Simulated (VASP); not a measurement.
# As (Pm-3m) in VASP: notebook, part 5 of 7

VASP 6.6.1.

## Step 71: Equation of state, PBEsol, 19.17 Å³/atom

INCAR

```
PREC = Accurate
ENCUT = 250
EDIFF = 1E-6
ISMEAR = 0
SIGMA = 0.05
LREAL = False
LASPH = True
NELM = 100
ALGO = Normal
ISIF = 2
LWAVE = False
LCHARG = False
GGA = PS
ADDGRID = False
```

KPOINTS

```
Automatic mesh
0
Gamma
  7 7 7
```

POSCAR

```
As
1.0
    2.6763699605      0.0000000000      0.0000000000
    0.0000000000      2.6763699605      0.0000000000
    0.0000000000      0.0000000000      2.6763699605
As
1
Direct
    0.5000000000      0.5000000000      0.5000000000
```

Command:

```bash
> cat potpaw_PBE.64/As/POTCAR > POTCAR
> mpirun -np 1 vasp_std > vasp.out
```

It used 2 s of CPU time on 1 thread of AMD EPYC 7R13 Processor (Zen 3), with other jobs on the host, which was overloaded at the time.

These settings aren't checked as converged: the numbers below hold their error.

Results:

```yaml
Free_energy: -5.0651 eV
Pressure: 2.0 GPa
Band_gap_on_the_k_mesh: none (metal or under the smearing width)
```

Caveat: the cutoff is under 1.25 times the usual one of these potentials, so pressure, stress and relaxed cells hold a basis-set (Pulay) error; the PAW data sets were made with another functional, which shifts forces and pressure a little.

## Step 72: Equation of state, PBEsol, 20.36 Å³/atom

INCAR is that of step 71.

KPOINTS is that of step 71.

POSCAR

```
As
1.0
    2.7304526116      0.0000000000      0.0000000000
    0.0000000000      2.7304526116      0.0000000000
    0.0000000000      0.0000000000      2.7304526116
As
1
Direct
    0.5000000000      0.5000000000      0.5000000000
```

Potentials or basis: VASP PAW PBE potentials, release 64 (As).

Command:

```bash
> cat potpaw_PBE.64/As/POTCAR > POTCAR
> mpirun -np 1 vasp_std > vasp.out
```

It used 2.1 s of CPU time on 1 thread of AMD EPYC 7R13 Processor (Zen 3) (shared host), which was overloaded at the time.

These settings aren't checked as converged: the numbers below hold their error.

Results:

| Quantity | Value |
| --- | --- |
| Free energy | -5.0588 eV |
| Pressure | -3.5 GPa |
| Band gap on the k mesh | none (metal or under the smearing width) |

Caveat: the cutoff is under 1.25 times the usual one of these potentials, so pressure, stress and relaxed cells hold a basis-set (Pulay) error; the PAW data sets were made with another functional, which shifts forces and pressure a little.

## Step 73: Equation of state, PBEsol, 19.17 Å³/atom

Changes to INCAR since step 72:

```diff
@@ -1,3 +1,3 @@
 PREC = Accurate
-ENCUT = 250
+ENCUT = 500
 EDIFF = 1E-6
```

KPOINTS

```
Automatic mesh
0
Gamma
  5 5 5
```

POSCAR

```
As
1.0
    2.6763699605      0.0000000000      0.0000000000
    0.0000000000      2.6763699605      0.0000000000
    0.0000000000      0.0000000000      2.6763699605
As
1
Direct
    0.5000000000      0.5000000000      0.5000000000
```

Command:

```bash
> cat potpaw_PBE.64/As/POTCAR > POTCAR
> mpirun -np 1 vasp_std > vasp.out
```

It used 2.3 s of CPU time on 1 thread of AMD EPYC 7R13 Processor (Zen 3), with other jobs on the host, which was overloaded at the time.

The run converged, but some of its settings lie outside the range that counts as converged, so its numbers aren't taken as properties of the crystal.

What came out:

| Property | Result |
| --- | --- |
| Free energy | -4.9020 eV |
| Pressure | 2.9 GPa |
| Band gap on the k mesh | none (metal or under the smearing width) |

Caveat: the k mesh is coarse (spacing up to 0.47 Å⁻¹), so the values aren't converged; the PAW data sets were made with another functional, which shifts forces and pressure a little.

## Step 74: Equation of state, PBEsol, 20.36 Å³/atom

INCAR is that of step 73.

KPOINTS is that of step 73.

POSCAR

```
As
1.0
    2.7304526116      0.0000000000      0.0000000000
    0.0000000000      2.7304526116      0.0000000000
    0.0000000000      0.0000000000      2.7304526116
As
1
Direct
    0.5000000000      0.5000000000      0.5000000000
```

Command:

```bash
> cat potpaw_PBE.64/As/POTCAR > POTCAR
> mpirun -np 1 vasp_std > vasp.out
```

It used 2.3 s of CPU time on 1 thread of AMD EPYC 7R13 Processor (Zen 3), on a shared host, which was overloaded at the time.

These settings aren't checked as converged: the numbers below hold their error.

Results:

- Free energy: -4.9014 eV
- Pressure: -2.8 GPa
- Band gap on the k mesh: none (metal or under the smearing width)

Caveat: the k mesh is coarse (spacing up to 0.46 Å⁻¹), so the values aren't converged; the PAW data sets were made with another functional, which shifts forces and pressure a little.

## Step 75: Equation of state, PBEsol, 19.17 Å³/atom

Changes to INCAR since step 74:

```diff
@@ -1,3 +1,3 @@
 PREC = Accurate
-ENCUT = 500
+ENCUT = 400
 EDIFF = 1E-6
```

KPOINTS

```
Automatic mesh
0
Gamma
  6 6 6
```

POSCAR

```
As
1.0
    2.6763699605      0.0000000000      0.0000000000
    0.0000000000      2.6763699605      0.0000000000
    0.0000000000      0.0000000000      2.6763699605
As
1
Direct
    0.5000000000      0.5000000000      0.5000000000
```

Potentials or basis: VASP PAW PBE potentials, release 64 (As).

Command:

```bash
> cat potpaw_PBE.64/As/POTCAR > POTCAR
> mpirun -np 1 vasp_std > vasp.out
```

It took 7.7 s on 1 thread of AMD EPYC 7R13 (Zen 3), shared host; peak memory 0.07 GiB.

The run converged, but some of its settings lie outside the range that counts as converged, so its numbers aren't taken as properties of the crystal.

Results:

| Property | Result |
| --- | --- |
| Free energy | -5.0562 eV |
| Pressure | 1.5 GPa |
| Band gap on the k mesh | none (metal or under the smearing width) |

Caveat: the k mesh is coarse (spacing up to 0.39 Å⁻¹), so the values aren't converged; the PAW data sets were made with another functional, which shifts forces and pressure a little.

## Step 76: Equation of state, PBEsol, 20.36 Å³/atom

INCAR is that of step 75.

KPOINTS is that of step 75.

POSCAR

```
As
1.0
    2.7304526116      0.0000000000      0.0000000000
    0.0000000000      2.7304526116      0.0000000000
    0.0000000000      0.0000000000      2.7304526116
As
1
Direct
    0.5000000000      0.5000000000      0.5000000000
```

Command:

```bash
> cat potpaw_PBE.64/As/POTCAR > POTCAR
> mpirun -np 1 vasp_std > vasp.out
```

It used 2.6 s of CPU time on 1 thread of AMD EPYC 7R13 Processor (Zen 3) (shared host), which was overloaded at the time.

These settings aren't checked as converged: the numbers below hold their error.

Results:

```yaml
Free_energy: -5.0481 eV
Pressure: -2.8 GPa
Band_gap_on_the_k_mesh: none (metal or under the smearing width)
```

Caveat: the k mesh is coarse (spacing up to 0.38 Å⁻¹), so the values aren't converged; the PAW data sets were made with another functional, which shifts forces and pressure a little.

## Step 77: Equation of state, PBEsol, 19.17 Å³/atom

Changes to INCAR since step 76:

```diff
@@ -1,3 +1,3 @@
 PREC = Accurate
-ENCUT = 400
+ENCUT = 300
 EDIFF = 1E-6
```

KPOINTS

```
Automatic mesh
0
Gamma
  7 7 7
```

POSCAR

```
As
1.0
    2.6763699605      0.0000000000      0.0000000000
    0.0000000000      2.6763699605      0.0000000000
    0.0000000000      0.0000000000      2.6763699605
As
1
Direct
    0.5000000000      0.5000000000      0.5000000000
```

Command:

```bash
> cat potpaw_PBE.64/As/POTCAR > POTCAR
> mpirun -np 1 vasp_std > vasp.out
```

It took 7.2 s on 1 thread of AMD EPYC 7R13 (Zen 3), shared host; peak memory 0.07 GiB.

The run converged, but some of its settings lie outside the range that counts as converged, so its numbers aren't taken as properties of the crystal.

What came out:

```yaml
Free_energy: -5.0653 eV
Pressure: 2.0 GPa
Band_gap_on_the_k_mesh: none (metal or under the smearing width)
```

Caveat: the PAW data sets were made with another functional, which shifts forces and pressure a little.

## Step 78: Equation of state, PBEsol, 20.36 Å³/atom

INCAR is that of step 77.

KPOINTS is that of step 77.

POSCAR

```
As
1.0
    2.7304526116      0.0000000000      0.0000000000
    0.0000000000      2.7304526116      0.0000000000
    0.0000000000      0.0000000000      2.7304526116
As
1
Direct
    0.5000000000      0.5000000000      0.5000000000
```

Potentials or basis: VASP PAW PBE potentials, release 64 (As).

Command:

```bash
> cat potpaw_PBE.64/As/POTCAR > POTCAR
> mpirun -np 1 vasp_std > vasp.out
```

Wall time 7.7 s (1 thread of AMD EPYC 7R13 (Zen 3), shared host); peak memory 0.07 GiB.

These settings aren't checked as converged: the numbers below hold their error.

What came out:

| Property | Result |
| --- | --- |
| Free energy | -5.0590 eV |
| Pressure | -3.4 GPa |
| Band gap on the k mesh | none (metal or under the smearing width) |

Caveat: the PAW data sets were made with another functional, which shifts forces and pressure a little.

## Step 79: Equation of state, PBEsol, 19.17 Å³/atom

Changes to INCAR since step 78:

```diff
@@ -1,3 +1,3 @@
 PREC = Accurate
-ENCUT = 300
+ENCUT = 600
 EDIFF = 1E-6
```

KPOINTS

```
Automatic mesh
0
Gamma
  5 5 5
```

POSCAR

```
As
1.0
    2.6763699605      0.0000000000      0.0000000000
    0.0000000000      2.6763699605      0.0000000000
    0.0000000000      0.0000000000      2.6763699605
As
1
Direct
    0.5000000000      0.5000000000      0.5000000000
```

Command:

```bash
> cat potpaw_PBE.64/As/POTCAR > POTCAR
> mpirun -np 1 vasp_std > vasp.out
```

It used 2.1 s of CPU time on 1 thread of AMD EPYC 7R13 Processor (Zen 3), with other jobs on the host, which was overloaded at the time.

The run converged, but some of its settings lie outside the range that counts as converged, so its numbers aren't taken as properties of the crystal.

What came out:

```
Free energy            : -4.9021 eV
Pressure               : 2.9 GPa
Band gap on the k mesh : none (metal or under the smearing width)
```

Caveat: the k mesh is coarse (spacing up to 0.47 Å⁻¹), so the values aren't converged; the PAW data sets were made with another functional, which shifts forces and pressure a little.

## Step 80: Equation of state, PBEsol, 20.36 Å³/atom

INCAR is that of step 79.

KPOINTS is that of step 79.

POSCAR

```
As
1.0
    2.7304526116      0.0000000000      0.0000000000
    0.0000000000      2.7304526116      0.0000000000
    0.0000000000      0.0000000000      2.7304526116
As
1
Direct
    0.5000000000      0.5000000000      0.5000000000
```

Command:

```bash
> cat potpaw_PBE.64/As/POTCAR > POTCAR
> mpirun -np 1 vasp_std > vasp.out
```

It used 2.5 s of CPU time on 1 thread of AMD EPYC 7R13 Processor (Zen 3) (shared host), which was overloaded at the time.

These settings aren't checked as converged: the numbers below hold their error.

Results:

```yaml
Free_energy: -4.9014 eV
Pressure: -2.8 GPa
Band_gap_on_the_k_mesh: none (metal or under the smearing width)
```

Caveat: the k mesh is coarse (spacing up to 0.46 Å⁻¹), so the values aren't converged; the PAW data sets were made with another functional, which shifts forces and pressure a little.

## Step 81: Equation of state, PBEsol, 19.17 Å³/atom

Changes to INCAR since step 80:

```diff
@@ -1,3 +1,3 @@
 PREC = Accurate
-ENCUT = 600
+ENCUT = 500
 EDIFF = 1E-6
```

KPOINTS

```
Automatic mesh
0
Gamma
  6 6 6
```

POSCAR

```
As
1.0
    2.6763699605      0.0000000000      0.0000000000
    0.0000000000      2.6763699605      0.0000000000
    0.0000000000      0.0000000000      2.6763699605
As
1
Direct
    0.5000000000      0.5000000000      0.5000000000
```

Potentials or basis: VASP PAW PBE potentials, release 64 (As).

Command:

```bash
> cat potpaw_PBE.64/As/POTCAR > POTCAR
> mpirun -np 1 vasp_std > vasp.out
```

It used 2.7 s of CPU time on 1 thread of AMD EPYC 7R13 Processor (Zen 3), on a shared host, which was overloaded at the time.

These settings aren't checked as converged: the numbers below hold their error.

Results:

- Free energy: -5.0564 eV
- Pressure: 1.5 GPa
- Band gap on the k mesh: none (metal or under the smearing width)

Caveat: the k mesh is coarse (spacing up to 0.39 Å⁻¹), so the values aren't converged; the PAW data sets were made with another functional, which shifts forces and pressure a little.

## Step 82: Equation of state, PBEsol, 20.36 Å³/atom

INCAR is that of step 81.

KPOINTS is that of step 81.

POSCAR

```
As
1.0
    2.7304526116      0.0000000000      0.0000000000
    0.0000000000      2.7304526116      0.0000000000
    0.0000000000      0.0000000000      2.7304526116
As
1
Direct
    0.5000000000      0.5000000000      0.5000000000
```

Command:

```bash
> cat potpaw_PBE.64/As/POTCAR > POTCAR
> mpirun -np 1 vasp_std > vasp.out
```

It used 2.7 s of CPU time on 1 thread of AMD EPYC 7R13 Processor (Zen 3) (shared host), which was overloaded at the time.

The run converged, but some of its settings lie outside the range that counts as converged, so its numbers aren't taken as properties of the crystal.

What came out:

```yaml
Free_energy: -5.0482 eV
Pressure: -2.8 GPa
Band_gap_on_the_k_mesh: none (metal or under the smearing width)
```

Caveat: the k mesh is coarse (spacing up to 0.38 Å⁻¹), so the values aren't converged; the PAW data sets were made with another functional, which shifts forces and pressure a little.

## Step 83: Equation of state, PBEsol, 19.17 Å³/atom

Changes to INCAR since step 82:

```diff
@@ -1,3 +1,3 @@
 PREC = Accurate
-ENCUT = 500
+ENCUT = 400
 EDIFF = 1E-6
```

KPOINTS

```
Automatic mesh
0
Gamma
  7 7 7
```

POSCAR

```
As
1.0
    2.6763699605      0.0000000000      0.0000000000
    0.0000000000      2.6763699605      0.0000000000
    0.0000000000      0.0000000000      2.6763699605
As
1
Direct
    0.5000000000      0.5000000000      0.5000000000
```

Command:

```bash
> cat potpaw_PBE.64/As/POTCAR > POTCAR
> mpirun -np 1 vasp_std > vasp.out
```

It used 2.4 s of CPU time on 1 thread of AMD EPYC 7R13 Processor (Zen 3) (shared host), which was overloaded at the time.

These settings aren't checked as converged: the numbers below hold their error.

Results:

```yaml
Free_energy: -5.0655 eV
Pressure: 2.0 GPa
Band_gap_on_the_k_mesh: none (metal or under the smearing width)
```

Caveat: the PAW data sets were made with another functional, which shifts forces and pressure a little.

## Step 84: Equation of state, PBEsol, 20.36 Å³/atom

INCAR is that of step 83.

KPOINTS is that of step 83.

POSCAR

```
As
1.0
    2.7304526116      0.0000000000      0.0000000000
    0.0000000000      2.7304526116      0.0000000000
    0.0000000000      0.0000000000      2.7304526116
As
1
Direct
    0.5000000000      0.5000000000      0.5000000000
```

Potentials or basis: VASP PAW PBE potentials, release 64 (As).

Command:

```bash
> cat potpaw_PBE.64/As/POTCAR > POTCAR
> mpirun -np 1 vasp_std > vasp.out
```

Run time: 7.8 s. Hardware: 1 thread of AMD EPYC 7R13 (Zen 3), shared host; peak memory 0.08 GiB.

These settings aren't checked as converged: the numbers below hold their error.

Results:

```yaml
Free_energy: -5.0592 eV
Pressure: -3.4 GPa
Band_gap_on_the_k_mesh: none (metal or under the smearing width)
```

Caveat: the PAW data sets were made with another functional, which shifts forces and pressure a little.

## Step 85: Equation of state, PBEsol, 19.17 Å³/atom

Changes to INCAR since step 84:

```diff
@@ -3,3 +3,3 @@
 EDIFF = 1E-6
-ISMEAR = 0
+ISMEAR = -5
 SIGMA = 0.05
```

KPOINTS is that of step 84.

POSCAR

```
As
1.0
    2.6763699605      0.0000000000      0.0000000000
    0.0000000000      2.6763699605      0.0000000000
    0.0000000000      0.0000000000      2.6763699605
As
1
Direct
    0.5000000000      0.5000000000      0.5000000000
```

Command:

```bash
> cat potpaw_PBE.64/As/POTCAR > POTCAR
> mpirun -np 1 vasp_std > vasp.out
```

It used 2.2 s of CPU time on 1 thread of AMD EPYC 7R13 Processor (Zen 3) (shared host), which was overloaded at the time.

The run converged, but some of its settings lie outside the range that counts as converged, so its numbers aren't taken as properties of the crystal.

What came out:

* Free energy: -5.0447 eV
* Pressure: 0.5 GPa
* Band gap on the k mesh: none (metal or under the smearing width)

Caveat: the PAW data sets were made with another functional, which shifts forces and pressure a little; tetrahedron occupations give inexact forces and stress in metals.

## Step 86: Equation of state, PBEsol, 20.36 Å³/atom

INCAR is that of step 85.

KPOINTS is that of step 85.

POSCAR

```
As
1.0
    2.7304526116      0.0000000000      0.0000000000
    0.0000000000      2.7304526116      0.0000000000
    0.0000000000      0.0000000000      2.7304526116
As
1
Direct
    0.5000000000      0.5000000000      0.5000000000
```

Command:

```bash
> cat potpaw_PBE.64/As/POTCAR > POTCAR
> mpirun -np 1 vasp_std > vasp.out
```

It used 2.5 s of CPU time on 1 thread of AMD EPYC 7R13 Processor (Zen 3), with other jobs on the host, which was overloaded at the time.

These settings aren't checked as converged: the numbers below hold their error.

Results:

| Property | Result |
| --- | --- |
| Free energy | -5.0334 eV |
| Pressure | -4.5 GPa |
| Band gap on the k mesh | none (metal or under the smearing width) |

Caveat: the PAW data sets were made with another functional, which shifts forces and pressure a little; tetrahedron occupations give inexact forces and stress in metals.

## Step 87: Equation of state, PBEsol, 19.17 Å³/atom

Changes to INCAR since step 86:

```diff
@@ -1,5 +1,5 @@
 PREC = Accurate
-ENCUT = 400
+ENCUT = 900
 EDIFF = 1E-6
-ISMEAR = -5
+ISMEAR = 0
 SIGMA = 0.05
```

KPOINTS

```
Automatic mesh
0
Gamma
  5 5 5
```

POSCAR

```
As
1.0
    2.6763699605      0.0000000000      0.0000000000
    0.0000000000      2.6763699605      0.0000000000
    0.0000000000      0.0000000000      2.6763699605
As
1
Direct
    0.5000000000      0.5000000000      0.5000000000
```

Potentials or basis: VASP PAW PBE potentials, release 64 (As).

Command:

```bash
> cat potpaw_PBE.64/As/POTCAR > POTCAR
> mpirun -np 1 vasp_std > vasp.out
```

It used 4.1 s of CPU time on 1 thread of AMD EPYC 7R13 Processor (Zen 3) (shared host), which was overloaded at the time.

These settings aren't checked as converged: the numbers below hold their error.

What came out:

```yaml
Free_energy: -4.9021 eV
Pressure: 2.9 GPa
Band_gap_on_the_k_mesh: none (metal or under the smearing width)
```

Caveat: the k mesh is coarse (spacing up to 0.47 Å⁻¹), so the values aren't converged; the PAW data sets were made with another functional, which shifts forces and pressure a little.

## Step 88: Equation of state, PBEsol, 20.36 Å³/atom

INCAR is that of step 87.

KPOINTS is that of step 87.

POSCAR

```
As
1.0
    2.7304526116      0.0000000000      0.0000000000
    0.0000000000      2.7304526116      0.0000000000
    0.0000000000      0.0000000000      2.7304526116
As
1
Direct
    0.5000000000      0.5000000000      0.5000000000
```

Command:

```bash
> cat potpaw_PBE.64/As/POTCAR > POTCAR
> mpirun -np 1 vasp_std > vasp.out
```

It used 5.3 s of CPU time on 1 thread of AMD EPYC 7R13 Processor (Zen 3), on a shared host, which was overloaded at the time.

These settings aren't checked as converged: the numbers below hold their error.

What came out:

```yaml
Free_energy: -4.9015 eV
Pressure: -2.8 GPa
Band_gap_on_the_k_mesh: none (metal or under the smearing width)
```

Caveat: the k mesh is coarse (spacing up to 0.46 Å⁻¹), so the values aren't converged; the PAW data sets were made with another functional, which shifts forces and pressure a little.

## Step 89: Equation of state, PBEsol, 19.17 Å³/atom

Changes to INCAR since step 88:

```diff
@@ -1,3 +1,3 @@
 PREC = Accurate
-ENCUT = 900
+ENCUT = 500
 EDIFF = 1E-6
```

KPOINTS

```
Automatic mesh
0
Gamma
  7 7 7
```

POSCAR

```
As
1.0
    2.6763699605      0.0000000000      0.0000000000
    0.0000000000      2.6763699605      0.0000000000
    0.0000000000      0.0000000000      2.6763699605
As
1
Direct
    0.5000000000      0.5000000000      0.5000000000
```

Command:

```bash
> cat potpaw_PBE.64/As/POTCAR > POTCAR
> mpirun -np 1 vasp_std > vasp.out
```

It used 4.2 s of CPU time on 1 thread of AMD EPYC 7R13 Processor (Zen 3), with other jobs on the host, which was overloaded at the time.

The run converged, but some of its settings lie outside the range that counts as converged, so its numbers aren't taken as properties of the crystal.

What came out:

| Item | Value |
| --- | --- |
| Free energy | -5.0657 eV |
| Pressure | 2.0 GPa |
| Band gap on the k mesh | none (metal or under the smearing width) |

Caveat: the PAW data sets were made with another functional, which shifts forces and pressure a little.

## Step 90: Equation of state, PBEsol, 20.36 Å³/atom

INCAR is that of step 89.

KPOINTS is that of step 89.

POSCAR

```
As
1.0
    2.7304526116      0.0000000000      0.0000000000
    0.0000000000      2.7304526116      0.0000000000
    0.0000000000      0.0000000000      2.7304526116
As
1
Direct
    0.5000000000      0.5000000000      0.5000000000
```

Potentials or basis: VASP PAW PBE potentials, release 64 (As).

Command:

```bash
> cat potpaw_PBE.64/As/POTCAR > POTCAR
> mpirun -np 1 vasp_std > vasp.out
```

It used 4.2 s of CPU time on 1 thread of AMD EPYC 7R13 Processor (Zen 3) (shared host), which was overloaded at the time.

These settings aren't checked as converged: the numbers below hold their error.

What came out:

```
Free energy            : -5.0594 eV
Pressure               : -3.4 GPa
Band gap on the k mesh : none (metal or under the smearing width)
```

Caveat: the PAW data sets were made with another functional, which shifts forces and pressure a little.

(Continued in part 6 of 7.)
